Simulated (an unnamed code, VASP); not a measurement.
## BN: VASP beside the unnamed code

One calculation is typed for both programs; each brings its own data sets. How far apart do they land? The cell is taken from a series of runs on this material, whose earlier steps may have relaxed, scaled, displaced or heated it; both programs get it as it stands.

Calculated with the unnamed code; plane waves, with VASP 6.6.1 beside it; LDA.

### 1. Set-up

It takes space group Fmm2 (No. 42, orthorhombic). The conventional cell has a = 2.493 Å, b = 6.516 Å, c = 4.311 Å, α = 90.00°, β = 90.00°, γ = 90.00°. B has 3 N at 1.44 Å nearest. N has 3 B at 1.44 Å nearest. Farther neighbours and most contacts between anions are not listed.

### 2. The unnamed code: zone-centre phonons, LDA

The unnamed code runs on its default PAW (the set named soft_2) files.

Second derivatives magnify differences that forces hide, and they need a tight electronic threshold.

Input file input.yaml:

```yaml
crystal:
  lattice:
    - [0.0, 3.257937797, 2.155669083]
    - [1.246631954, 0.0, 2.155669083]
    - [1.246631954, 3.257937797, 0.0]
  atoms:
    - { symbol: B, position: [0.000133308, 0.000133308, 0.999866692] }
    - { symbol: "N", position: [0.666566692, 0.666566692, 0.333433308] }
kpoints:
  mp_grid: { grid: [10, 10, 10] }
hamiltonian:
  xc: lda
scf:
  occupations: { method: fixed }
output:
  eigenvalues: true
phonons:
  method: dfpt
  dielectric: true
  rigid_motions: translations
```

Started as:

```
> dft run input.yaml --threads 4 --pin off --max-ram 9216MiB --backend cpu --events-out ev --progress --plain --runs-dir out
```

Numbers of over 12 decimals in the logs are rounded to 6 here.

The log of the run:

```text
Engine: dft, x86_64-unknown-linux-gnu
Pseudopotentials: kind: paw
Pseudopotential: B, paw, valence charge 3, recommended cutoff 420 eV (normal), B.paw
Pseudopotential: N, paw, valence charge 5, recommended cutoff 420 eV (normal), N.paw
Functional definition: SPW92
  exchange = slater_x
  correlation = pw_c
Crystal: 2 atoms, lattice volume = 17.510 Å³
Basis set: ecut = 420 eV, 337 PW (Γ), exchange–correlation on 60×60×60 points (8 copies of the dense FFT grid, shifted against one another)
Bands: 8, of which v1, the nominal top of the filled ones, is band 4 counted from 1 (3 counted from 0)
Symmetry: 4 space group operations
k-points: 504 of 1000 (irreducible under 1 space group operation, time reversal used)
Non-local potential: B, projectors of the file, l = 0: 2, l = 1: 2, l = 2: 1
Non-local potential: N, projectors of the file, l = 0: 2, l = 1: 2, l = 2: 1
PAW form: soft (Blöchl's): semilocal exchange-correlation on the pseudo side does not see the compensation charge
PAW frozen core: B, regenerated for the run's functional, and the local potential with it (the file was generated under x = pbe(κ = 0.804, μ = 0.219515), c = pbe(β = 0.066725))
PAW frozen core: N, regenerated for the run's functional, and the local potential with it (the file was generated under x = pbe(κ = 0.804, μ = 0.219515), c = pbe(β = 0.066725))
PAW one-centre angular grid: B, 110 points (default); XC on 64 Gauss nodes
PAW one-centre angular grid: N, 110 points (default); XC on 64 Gauss nodes
Initial density: superposition of atomic densities (neutral atoms: chi_scale 0, normalization atom), corrected by the library's trained network
Initial wavefunctions: pseudopotential atomic-orbital guess
Functional: x = slater, c = lda
SCF iter   1: F=—  HF=-526.346343 eV  |F-HF|=—  |Δ(HF+E_count)|=         —  Δρ=8.80e-3  dr2=1.24e-2  ethr=1.77e-3  ⟨swp⟩=3.9  Hψ=22481  notcnv=0  defer=871
preconditioner: auto → none  [insulator: Δε(μ)=3.228 eV  Ē_g=18.524 eV  n_scr=2 (ndim 8)  ℏωp=25.1 eV  f_vac=0.000  ε∞_Penn≈2.8]
SCF iter   2: F=—  HF=-526.343617 eV  |F-HF|=—  |Δ(HF+E_count)|=   2.73e-3  Δρ=4.19e-3  dr2=1.39e-3  ethr=1.55e-4  ⟨swp⟩=2.3  Hψ=9460  notcnv=0  defer=1008
SCF iter   3: F=—  HF=-526.343224 eV  |F-HF|=—  |Δ(HF+E_count)|=   3.93e-4  Δρ=1.59e-3  dr2=1.86e-4  ethr=1.74e-5  ⟨swp⟩=2.2  Hψ=6575  notcnv=0  defer=1008
SCF iter   4: F=—  HF=-526.343185 eV  |F-HF|=—  |Δ(HF+E_count)|=   3.83e-5  Δρ=2.55e-4  dr2=5.51e-6  ethr=2.32e-6  ⟨swp⟩=1.0  Hψ=4034  notcnv=0  defer=505
SCF iter   5: F=—  HF=-526.343185 eV  |F-HF|=—  |Δ(HF+E_count)|=   7.82e-7  Δρ=2.84e-5  dr2=6.35e-8  ethr=6.89e-8  ⟨swp⟩=2.2  Hψ=5932  notcnv=0
SCF iter   6: F=—  HF=-526.343185 eV  |F-HF|=—  |Δ(HF+E_count)|=   2.88e-7  Δρ=9.57e-6  dr2=4.79e-9  ethr=7.93e-10  ⟨swp⟩=2.0  Hψ=6044  notcnv=0
SCF iter   7: F=-526.343185 eV  HF=-526.343185 eV  |F-HF|=3.10e-11  |Δ(HF+E_count)|=   2.02e-9  Δρ=1.01e-6  dr2=5.58e-11  ethr=1.25e-12  ⟨swp⟩=5.0  Hψ=21905  notcnv=0
SCF 1 converged in 7 iterations: F = -526.343185 eV  dr2 = 5.58e-11
  greatest PAW one-centre occupation: 0.793 electrons in one spin orbital (limit 2), on the N atom at site 1 (counted from 0), in its partial waves of l = 0
NSCF: frozen V_eff on 2 k-points
DFPT response loops at Γ: preconditioner auto → none (the input reference at scf.mixing.eps_inf says where Resta's filter doesn't serve); β = 0.50; Broyden in place of MSR1
── the response to a field inside a basis, on 10×10×10 k-points: an SCF that follows is theirs, and a resumed run solves both again ──
Bands: 5, of which v1, the nominal top of the filled ones, is band 4 counted from 1 (3 counted from 0)
k-points: 500 of 1000 (irreducible under 1 space group operation, time reversal used)
Initial density: handed on by an earlier stage of this run
Initial wavefunctions: pseudopotential atomic-orbital guess (no wavefunctions were taken with the density)
Eigensolver: Dense (500 Hₖ)
SCF iter   1: F=—  HF=-526.348238 eV  |F-HF|=—  |Δ(HF+E_count)|=         —  Δρ=7.13e-4  dr2=1.20e-5  ethr=1.00e-1
preconditioner: auto → none  [insulator: Δε(μ)=3.414 eV  Ē_g=13.566 eV  n_scr=2 (ndim 8)  ℏωp=25.1 eV  f_vac=0.000  ε∞_Penn≈4.4]
SCF iter   2: F=—  HF=-526.348238 eV  |F-HF|=—  |Δ(HF+E_count)|=   5.18e-7  Δρ=3.42e-4  dr2=3.20e-6  ethr=1.50e-7
SCF iter   3: F=—  HF=-526.348239 eV  |F-HF|=—  |Δ(HF+E_count)|=   9.73e-7  Δρ=1.17e-4  dr2=1.06e-6  ethr=4.01e-8
SCF iter   4: F=-526.348239 eV  HF=-526.348239 eV  |F-HF|=1.02e-10  |Δ(HF+E_count)|=   2.57e-7  Δρ=1.01e-5  dr2=5.03e-9  ethr=1.33e-8
SCF 1 converged in 4 iterations: F = -526.348239 eV  dr2 = 5.03e-9
  greatest PAW one-centre occupation: 0.792 electrons in one spin orbital (limit 2), on the N atom at site 1 (counted from 0), in its partial waves of l = 0
DFPT response loops at Γ: mixed as the last ones told, above
SCF converged after 7 iterations
Free energy (F): -526.343185 eV
Harris-Foulkes:  -526.343185 eV  (|F-HF|=3.10e-11)
Internal energy: -526.343185 eV  (E = F + TS)
E sigma→0 (E₀):  -526.343185 eV
Fermi energy:    4.936400 eV
--- Per-component energies (eV) ---
  E_band       = -18.790475
  E_kinetic    = 183.618472
  E_local      = -339.383503  (includes V_loc(G=0)·N_el)
  E_nonlocal   = 60.020020
  E_hartree    = 107.587635
  E_xc         = -91.219282
  E_vxc        = -113.755704  (∫ρ·V_xc dr)
  E_paw        = -191.834334  (= ΣΔE_a)
  E_vpaw       = -24.465051  (= ΣTr[D̂ρ^β])
  E_aug_tail   = 0.000092  (compensation charges beyond the density's cutoff)
  E_ewald      = -255.258164
  E_core_change = 0.125878  (= ΣΔE_core)
  E_smearing   = -0.000000  (= −TS)
  E_closure    = 0.000000  (closes the sum)
  Σ components = -526.343185   (vs F -526.343185, Δ=0.00e0)
--- Band table (eV; the first three rows and the last of 504) ---
  k-point 0: bands = ["-12.9517", "0.6573", "3.4574", "3.4605", "9.8138", "16.3712", "16.4923", "17.9436"]
  k-point 1: bands = ["-12.7457", "0.8231", "2.6769", "3.0870", "10.2837", "16.3543", "17.2015", "17.2709"]
  k-point 2: bands = ["-12.1454", "0.7904", "1.3584", "2.2543", "11.4492", "15.3849", "16.2020", "19.4722"]
  k-point 503: bands = ["-9.6213", "-4.1483", "0.6114", "3.8062", "9.3090", "14.8575", "18.2742", "21.0381"]
--- Phonons (Γ-DFPT): 6 representative perturbations + reference, on 504 of 1000 k-points (Σ response iterations 18) ---
  k mesh reduced under 1 symmetry operation, with k and −k counted as one. Each operation leaves every solved perturbation unchanged. A smaller set is not considered because the run solves the response to a homogeneous field
  ASR residual: 9.518e-4 → 0.000e0 eV/Å²; symmetrization residual: 6.293e-7 eV/Å²
  ASR residual per site (eV/Å²): 2.34e-4 9.52e-4
  Γ frequencies (cm⁻¹): 0.00 0.00 0.00 762.34 1380.28 1380.96
  ε∞ (high-frequency dielectric tensor):
        4.911641     0.000000     0.000000
        0.000000     2.760954     0.000000
        0.000000     0.000000     4.944608
  ε⁰ (static dielectric tensor: ions relaxed, cell fixed):
        6.669598     0.000000     0.000000
        0.000000     3.185380     0.000000
        0.000000     0.000000     6.696464
  ε⁰ − ε∞ (ionic part):
        1.757957     0.000000     0.000000
        0.000000     0.424426     0.000000
        0.000000     0.000000     1.751856
  softest optical mode at Γ: 762.34 cm⁻¹; the repairs (sum rule, projections) moved no ω² at Γ by more than (4.31 cm⁻¹)²
  Born effective charges Z* (e; rows j = field, columns β = displacement):
    site 0:
         2.69793    0.00000    0.00000
         0.00000    0.73180    0.00000
         0.00000    0.00000    2.69193
    site 1:
        -2.69793    0.00000    0.00000
         0.00000   -0.73180    0.00000
         0.00000    0.00000   -2.69193
  Z* charge neutrality: 1.107e-3 e pre-enforcement
  solved inside a basis spanned on kpoints, on 10×10×10 k-points, its susceptibility summed on 14×14×14: ε∞ is read to err by 1.3e-2, Z* by 9.7e-3 e (field_mesh: kpoints solves on kpoints); Z* is corrected for what the basis lacks
  optical modes at Γ without the LO–TO term, one row a degenerate level:
      ω (cm⁻¹)  modes    IR ((D/Å)²/amu)
        762.34      1             2.0250
       1380.28      1            27.4010
       1380.96      1            27.5233
  optical modes at Γ + LO–TO along q̂ = [1.0000, 0.0000, 0.0000]:
      ω (cm⁻¹)  modes    IR ((D/Å)²/amu)
        762.34      1             2.0250
       1380.28      1            27.4010
       1609.22      1            27.5233
  optical modes at Γ + LO–TO along q̂ = [0.0000, 1.0000, 0.0000]:
      ω (cm⁻¹)  modes    IR ((D/Å)²/amu)
        818.84      1             2.0250
       1380.28      1            27.4010
       1380.96      1            27.5233
  optical modes at Γ + LO–TO along q̂ = [0.0000, 0.0000, 1.0000]:
      ω (cm⁻¹)  modes    IR ((D/Å)²/amu)
        762.34      1             2.0250
       1380.96      1            27.5233
       1606.29      1            27.4010
```

Run time: 24 s. Hardware: 4 threads of AMD EPYC 7R13 (Zen 3), shared host; peak memory 0.73 GiB.

Reading the cycles: dr2 is the Hartree energy of the density residual (eV), the measure of convergence; HF is the Harris–Foulkes estimate of the energy, which meets the free energy F at convergence.

[end of part 1 of 2]

[Lines on the potential files, build, host, timing and source positions are cut from VASP's logs without a mark.]

[Logs are printed without paths, hosts, clocks, repeated set-up lines and the standing remarks that a program may print on its own settings, such as how far it seeks lower states.]

[Hosts, paths, dates, database ids (printed as entryN), source tags and the programs' standing remarks are cut or masked in the printed files.]

[VASP runs that did not converge can be left out without a line of their own.]
